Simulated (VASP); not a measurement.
# ScHg (Pm-3m) in VASP: relaxation of cell and atoms with r2SCAN

Aim: the relaxation of cell and atoms of ScHg with r2SCAN.

Program: VASP 6.6.1. These are calculated values, not measurements. Logs are shortened: lines on timing, memory, paths and dates and some standing lists are left out, and cuts for length are marked.

## (1) The cell of the first run

It takes space group Pm-3m (No. 221, cubic). Conventional cell: a = 3.480 Å, b = 3.480 Å, c = 3.480 Å, α = 90.00°, β = 90.00°, γ = 90.00°. Within 4.0 Å of Sc (site symmetry m-3m) lie 8 Hg at 3.01 Å and 6 Sc at 3.48 Å. Within 4.0 Å of Hg (site symmetry m-3m) lie 8 Sc at 3.01 Å and 6 Hg at 3.48 Å.

## (2) Relaxation of cell and atoms, r2SCAN

The input, POSCAR:

```
ScHg
1.0
    3.4800000000      0.0000000000      0.0000000000
    0.0000000000      3.4800000000      0.0000000000
    0.0000000000      0.0000000000      3.4800000000
Sc Hg
1 1
Direct
    0.5000000000      0.5000000000      0.5000000000
    0.0000000000      0.0000000000      0.0000000000
```

The input, INCAR.step1:

```
SYSTEM = ScHg
ALGO     = Normal         ! electronic algorithm
EDIFF    = 1E-4           ! SCF threshold, eV
ENCUT    = 600            ! plane-wave cutoff, eV
GGA      = PE             ! functional
ISMEAR   = 0              ! smearing method
LASPH    = .True.         ! aspherical terms in the spheres
LCHARG   = .False.        ! write CHGCAR
LREAL    = .False.        ! projectors in reciprocal space
LWAVE    = .True.         ! write WAVECAR
NELM     = 100            ! most SCF steps
PREC     = Accurate       ! precision mode
SIGMA    = 0.1            ! smearing width, eV
```

The input, INCAR.step2:

```
SYSTEM = ScHg
ALGO     = Normal         ! electronic algorithm
EDIFF    = 1E-6           ! SCF threshold, eV
EDIFFG   = -0.005         ! ionic threshold
ENCUT    = 600            ! plane-wave cutoff, eV
IBRION   = 2              ! ionic algorithm
ISIF     = 3              ! what is computed and relaxed
ISMEAR   = 0              ! smearing method
ISTART   = 1            
LASPH    = .True.         ! aspherical terms in the spheres
LCHARG   = .False.        ! write CHGCAR
LMIXTAU  = .True.       
LREAL    = .False.        ! projectors in reciprocal space
LWAVE    = .False.        ! write WAVECAR
METAGGA  = R2SCAN         ! meta-GGA
NELM     = 100            ! most SCF steps
NSW      = 100            ! ionic steps
PREC     = Accurate       ! precision mode
SIGMA    = 0.1            ! smearing width, eV
```

The input, KPOINTS:

```
k-points
0
Gamma
  12 12 12
  0 0 0
```

Potentials or basis: VASP PAW PBE potentials, release 64 (Sc_sv, Hg).

Launch:

```
$ cat potpaw_PBE.64/Sc_sv/POTCAR potpaw_PBE.64/Hg/POTCAR > POTCAR
$ cp INCAR.step1 INCAR
$ mpirun -np 1 vasp_std > vasp.out
$ cp INCAR.step2 INCAR
$ mpirun -np 1 vasp_std > vasp.out
```

OUTCAR:

```text
SYSTEM = ScHg
   EDIFF = 1E-6
   EDIFFG = -0.005
   ENCUT = 600
   IBRION = 2
   ISIF = 3
   ISMEAR = 0
   ISTART = 1
   LASPH = .True.
   LREAL = .False.
   METAGGA = R2SCAN
   NELM = 100
   NSW = 100
   PREC = Accurate

 ion  position               nearest neighbor table
   1  0.500  0.500  0.500-   2 3.01   2 3.01   2 3.01   2 3.01   2 3.01   2 3.01   2 3.01   2 3.01

   2  0.000  0.000  0.000-   1 3.01   1 3.01   1 3.01   1 3.01   1 3.01   1 3.01   1 3.01   1 3.01

  LATTYP: Found a simple cubic cell.
 ALAT       =     3.4800000000

  Lattice vectors:

 A1 = (   3.4800000000,   0.0000000000,   0.0000000000)
 A2 = (   0.0000000000,   3.4800000000,   0.0000000000)
 A3 = (   0.0000000000,   0.0000000000,   3.4800000000)

Analysis of symmetry for initial positions (statically):
=====================================================================
 Subroutine PRICEL returns:
 Original cell was already a primitive cell.

 Routine SETGRP: Setting up the symmetry group for a
 simple cubic supercell.

 Subroutine GETGRP returns: Found 48 space group operations
 (whereof 48 operations were pure point group operations)
 out of a pool of 48 trial point group operations.

The static configuration has the point symmetry O_h .

Analysis of symmetry for dynamics (positions and initial velocities):
=====================================================================
 Subroutine PRICEL returns:
 Original cell was already a primitive cell.

 Routine SETGRP: Setting up the symmetry group for a
 simple cubic supercell.

 Subroutine GETGRP returns: Found 48 space group operations
 (whereof 48 operations were pure point group operations)
 out of a pool of 48 trial point group operations.

The dynamic configuration has the point symmetry O_h .

 Subroutine INISYM returns: Found 48 space group operations
 (whereof 48 operations are pure point group operations),
 and found     1 'primitive' translations

----------------------------------------------------------------------------------------

                                     Primitive cell

  volume of cell :      42.1442

  direct lattice vectors                    reciprocal lattice vectors
     3.480000000  0.000000000  0.000000000     0.287356322  0.000000000  0.000000000
     0.000000000  3.480000000  0.000000000     0.000000000  0.287356322  0.000000000
     0.000000000  0.000000000  3.480000000     0.000000000  0.000000000  0.287356322

  length of vectors
     3.480000000  3.480000000  3.480000000     0.287356322  0.287356322  0.287356322

  position of ions in fractional coordinates (direct lattice)
     0.500000000  0.500000000  0.500000000
     0.000000000  0.000000000  0.000000000

  ion indices of the primitive-cell ions
   primitive index   ion index
                 1           1
                 2           2

----------------------------------------------------------------------------------------

 KPOINTS: k-points

Automatic generation of k-mesh.
 Grid dimensions read from file:
 generate k-points for:   12   12   12

 Generating k-lattice:

  Cartesian coordinates                     Fractional coordinates (reciprocal lattice)
     0.023946360  0.000000000  0.000000000     0.083333333  0.000000000  0.000000000
     0.000000000  0.023946360  0.000000000     0.000000000  0.083333333  0.000000000
     0.000000000  0.000000000  0.023946360     0.000000000  0.000000000  0.083333333

  Length of vectors
     0.023946360  0.023946360  0.023946360

  Shift w.r.t. Gamma in fractional coordinates (k-lattice)
     0.000000000  0.000000000  0.000000000

 Subroutine IBZKPT returns following result:
 ===========================================

 Found     84 irreducible k-points:

 Following reciprocal coordinates:
            Coordinates               Weight
  0.000000  0.000000  0.000000      1.000000
  0.083333  0.000000  0.000000      6.000000
  0.166667  0.000000  0.000000      6.000000
  0.250000  0.000000  0.000000      6.000000
  0.333333  0.000000  0.000000      6.000000
  0.416667  0.000000  0.000000      6.000000
[... 16 lines left out ...]
  0.333333  0.333333  0.000000     12.000000
  0.416667  0.333333  0.000000     24.000000
 [... further k-points ...]
   k-points           NKPTS =     84   k-points in BZ     NKDIM =     84   number of bands    NBANDS=     15
   number of dos      NEDOS =    301   number of ions     NIONS =      2
   total plane-waves  NPLWV =  21952
   dimension x,y,z NGX =    28 NGY =   28 NGZ =   28
   dimension x,y,z NGXF=    56 NGYF=   56 NGZF=   56
   ions per type =               1   1
   NGX,Y,Z   is equivalent  to a cutoff of  13.38, 13.38, 13.38 a.u.
   NGXF,Y,Z  is equivalent  to a cutoff of  26.75, 26.75, 26.75 a.u.
 SYSTEM =  ScHg
   PREC   = accura    normal or accurate (medium, high low for compatibility)
   ISTART =      1    job   : 0-new  1-cont  2-samecut
   ICHARG =      0    charge: 1-file 2-atom 10-const
   ISPIN  =      1    spin polarized calculation?
   LNONCOLLINEAR =      F non collinear calculations
   LSORBIT =      F    spin-orbit coupling
   LASPH  =      T    aspherical Exc in radial PAW
   ENCUT  =  600.0 eV  44.10 Ry    6.64 a.u.   6.95  6.95  6.95*2*pi/ulx,y,z
   NELM   =    100;   NELMIN=  2; NELMDL=  0     # of ELM steps
   EDIFF  = 0.1E-05   stopping-criterion for ELM
   LREAL  =      F    real-space projection
   EDIFFG = -.5E-02   stopping-criterion for IOM
   NSW    =    100    number of steps for IOM
   IBRION =      2    ionic relax: 0-MD 1-quasi-New 2-CG
   NFREE  =      1    steps in history (QN), initial steepest desc. (CG)
   ISIF   =      3    stress and relaxation
   ISYM   =      2    0-nonsym 1-usesym 2-fastsym
   POTIM  = 0.5000    time-step for ionic-motion
   TEBEG  =    0.0;   TEEND  =   0.0 temperature during run
   PSTRESS=    0.0 pullay stress
   NELECT =      23.0000    total number of electrons
   NUPDOWN=      -1.0000    fix difference up-down
   EMIN   =  10.00;   EMAX   =-10.00  energy-range for DOS
   EFERMI =   0.00;   METHOD = LEGACY
   ISMEAR =     0;   SIGMA  =   0.10  broadening in eV -4-tet -1-fermi 0-gaus
   EFERMI_NEDOS =   21; number of points for ismear=-14 and -15
   IALGO  =     38    algorithm
   IMIX   =      4    mixing-type and parameters
     AMIX     =   0.40;   BMIX     =  1.00
     AMIX_MAG =   1.60;   BMIX_MAG =  1.00
  volume/ion in A,a.u.               =      21.07       142.20
  Fermi-wavevector in a.u.,A,eV,Ry     =   1.337842  2.528155 24.352000  1.789822
  Thomas-Fermi vector in A             =   2.466359
   LORBIT       =      0    0 simple, 1 ext, 2 COOP (PROOUT), +10 PAW based schemes
   METAGGA = R2SCAN    functional components
   LHFCALC =     F    Hartree Fock is set to
   AEXX    =    0.0000 exact exchange contribution
   IVDW    =     0    specifies the selected vdW correction
   LEPSILON=     F    determine dielectric tensor
   LRPA    =     F    only Hartree local field effects (RPA)
 conjugate gradient relaxation of ions
 non-spin polarized calculation
 Gauss-broadening in eV      SIGMA  =   0.10
  energy-cutoff  :      600.00
  volume of cell :       42.14
 maximum number of plane-waves:      1434
 NGX is ok and might be reduce to    28
   NGX = 13   NGY = 13   NGZ = 13

--------------------------------------- Ionic step        1  -------------------------------------------

 number of electron      22.9999996 magnetization

 Free energy of the ion-electron system (eV)
  ---------------------------------------------------
  ext. energy  EPLUGINS =         0.00000000
  ---------------------------------------------------
  free energy    TOTEN  =       -61.73365224 eV

  energy without entropy =      -61.72806879  energy(sigma->0) =      -61.73086051

------------------------ aborting loop because EDIFF is reached ----------------------------------------

  FORCE on cell =-STRESS in cart. coord.  units (eV):
  Direction    XX          YY          ZZ          XY          YZ          ZX
  --------------------------------------------------------------------------------------
  -------------------------------------------------------------------------------------
  Total        0.4890943      0.4890943      0.4890943      0.0000000     -0.0000000      0.0000000
  in kB       18.5936844     18.5936844     18.5936844      0.0000000     -0.0000000      0.0000000
  external PRESSURE =      18.5936844 kB  Pullay stress =       0.0000000 kB
[... 57 lines left out ...]
  energy  without entropy=      -61.7298153841  energy(sigma->0) =      -61.73282975

--------------------------------------- Ionic step        3  -------------------------------------------

 number of electron      23.0000004 magnetization

 Free energy of the ion-electron system (eV)
  ---------------------------------------------------
  ext. energy  EPLUGINS =         0.00000000
  ---------------------------------------------------
  free energy    TOTEN  =       -61.73849313 eV

  energy without entropy =      -61.73268242  energy(sigma->0) =      -61.73558778

 E-fermi :   4.5179     XC(G=0): -11.7832

 val. band max:        4.4423359930   @ k =   0.5000   0.2500   0.1667
 cond. band min:       4.5743364069   @ k =   0.4167   0.2500   0.0833
 fundamental gap:      0.1320004139
 Fermi energy:         4.5179247683

 k-point     1 :       0.0000    0.0000    0.0000
  band No.  band energies     occupation
      1     -47.9491      2.00000
      2     -25.5457      2.00000
      3     -25.5457      2.00000
      4     -25.5457      2.00000
      5      -4.5606      2.00000
      6      -3.9251      2.00000
      7      -3.9251      2.00000
      8      -3.0632      2.00000
      9      -3.0632      2.00000
     10      -3.0632      2.00000
     11       4.8966      0.00000
     12       4.8966      0.00000
     13       6.9909      0.00000
     14       6.9909      0.00000
     15       6.9909      0.00000
[... 397 lines left out ...]
 k-point    24 :       0.4167    0.3333    0.0000
  band No.  band energies     occupation
      1     -47.9352      2.00000
      2     -25.6397      2.00000
      3     -25.6171      2.00000
      4     -25.5298      2.00000
      5      -3.8053      2.00000
      6      -3.7453      2.00000
      7      -3.3601      2.00000
      8      -3.2971      2.00000
      9      -2.8618      2.00000
     10      -0.7382      2.00000
     11       2.7195      2.00000
     12       4.0343      2.00000
     13       5.3181      0.00000
     14       6.2049      0.00000
     15       6.6237      0.00000

 [... further k-points ...]

------------------------ aborting loop because EDIFF is reached ----------------------------------------

  FORCE on cell =-STRESS in cart. coord.  units (eV):
  Direction    XX          YY          ZZ          XY          YZ          ZX
  --------------------------------------------------------------------------------------
  -------------------------------------------------------------------------------------
  Total        0.0060087      0.0060087      0.0060087      0.0000000      0.0000000     -0.0000000
  in kB        0.2238945      0.2238945      0.2238945      0.0000000      0.0000000     -0.0000000
  external PRESSURE =       0.2238945 kB  Pullay stress =       0.0000000 kB
[... 17 lines left out ...]
  FREE ENERGIE OF THE ION-ELECTRON SYSTEM (eV)
  ---------------------------------------------------
  free  energy   TOTEN  =       -61.7384931343 eV

  energy  without entropy=      -61.7326824196  energy(sigma->0) =      -61.73558778

 reached required accuracy - stopping structural energy minimisation
```

Run time: 5.1 min. Hardware: 1 thread of Intel Xeon Platinum 8488C (Sapphire Rapids), shared host; peak memory 0.23 GiB.

What came out:

```
Free energy                           : -61.7385 eV
Relaxed volume                        : 21.50 Å³/atom
Relaxed cell                          : a = 3.503 Å, b = 3.503 Å, c = 3.503 Å, α = 90.00°, β = 90.00°, γ = 90.00°
Space group after relaxing (to 0.1 Å) : Pm-3m (No. 221)
Energy gained by relaxing             : 2.4 meV/atom
Ionic steps                           : 3
Pressure after relaxing               : 0.0 GPa
Band gap on the k mesh                : zero (an odd number of electrons rules out a gap without spin polarisation)
```

The path:
| step | energy change (eV) | largest force (eV/Å) | pressure (GPa) | volume (Å³) |
| --- | --- | --- | --- | --- |
| 1 | 0.0000 | 0.0000 | 1.86 | 42.14 |
| 2 | -0.0022 | 0.0000 | -1.26 | 43.65 |
| 3 | -0.0048 | 0.0000 | 0.02 | 43.00 |

Final structure:
```
Sc Hg
1.0
     3.50333    0.00000    0.00000
     0.00000    3.50333    0.00000
     0.00000    0.00000    3.50333
Sc Hg
1 1
Direct
  0.50000 0.50000 0.50000
  0.00000 0.00000 0.00000
```

Caveat: the PAW data sets were made with another functional, which shifts forces and pressure a little; spin-orbit coupling is left out, which moves the levels of the heavy elements. Zero-point motion and thermal expansion aren't in these numbers.
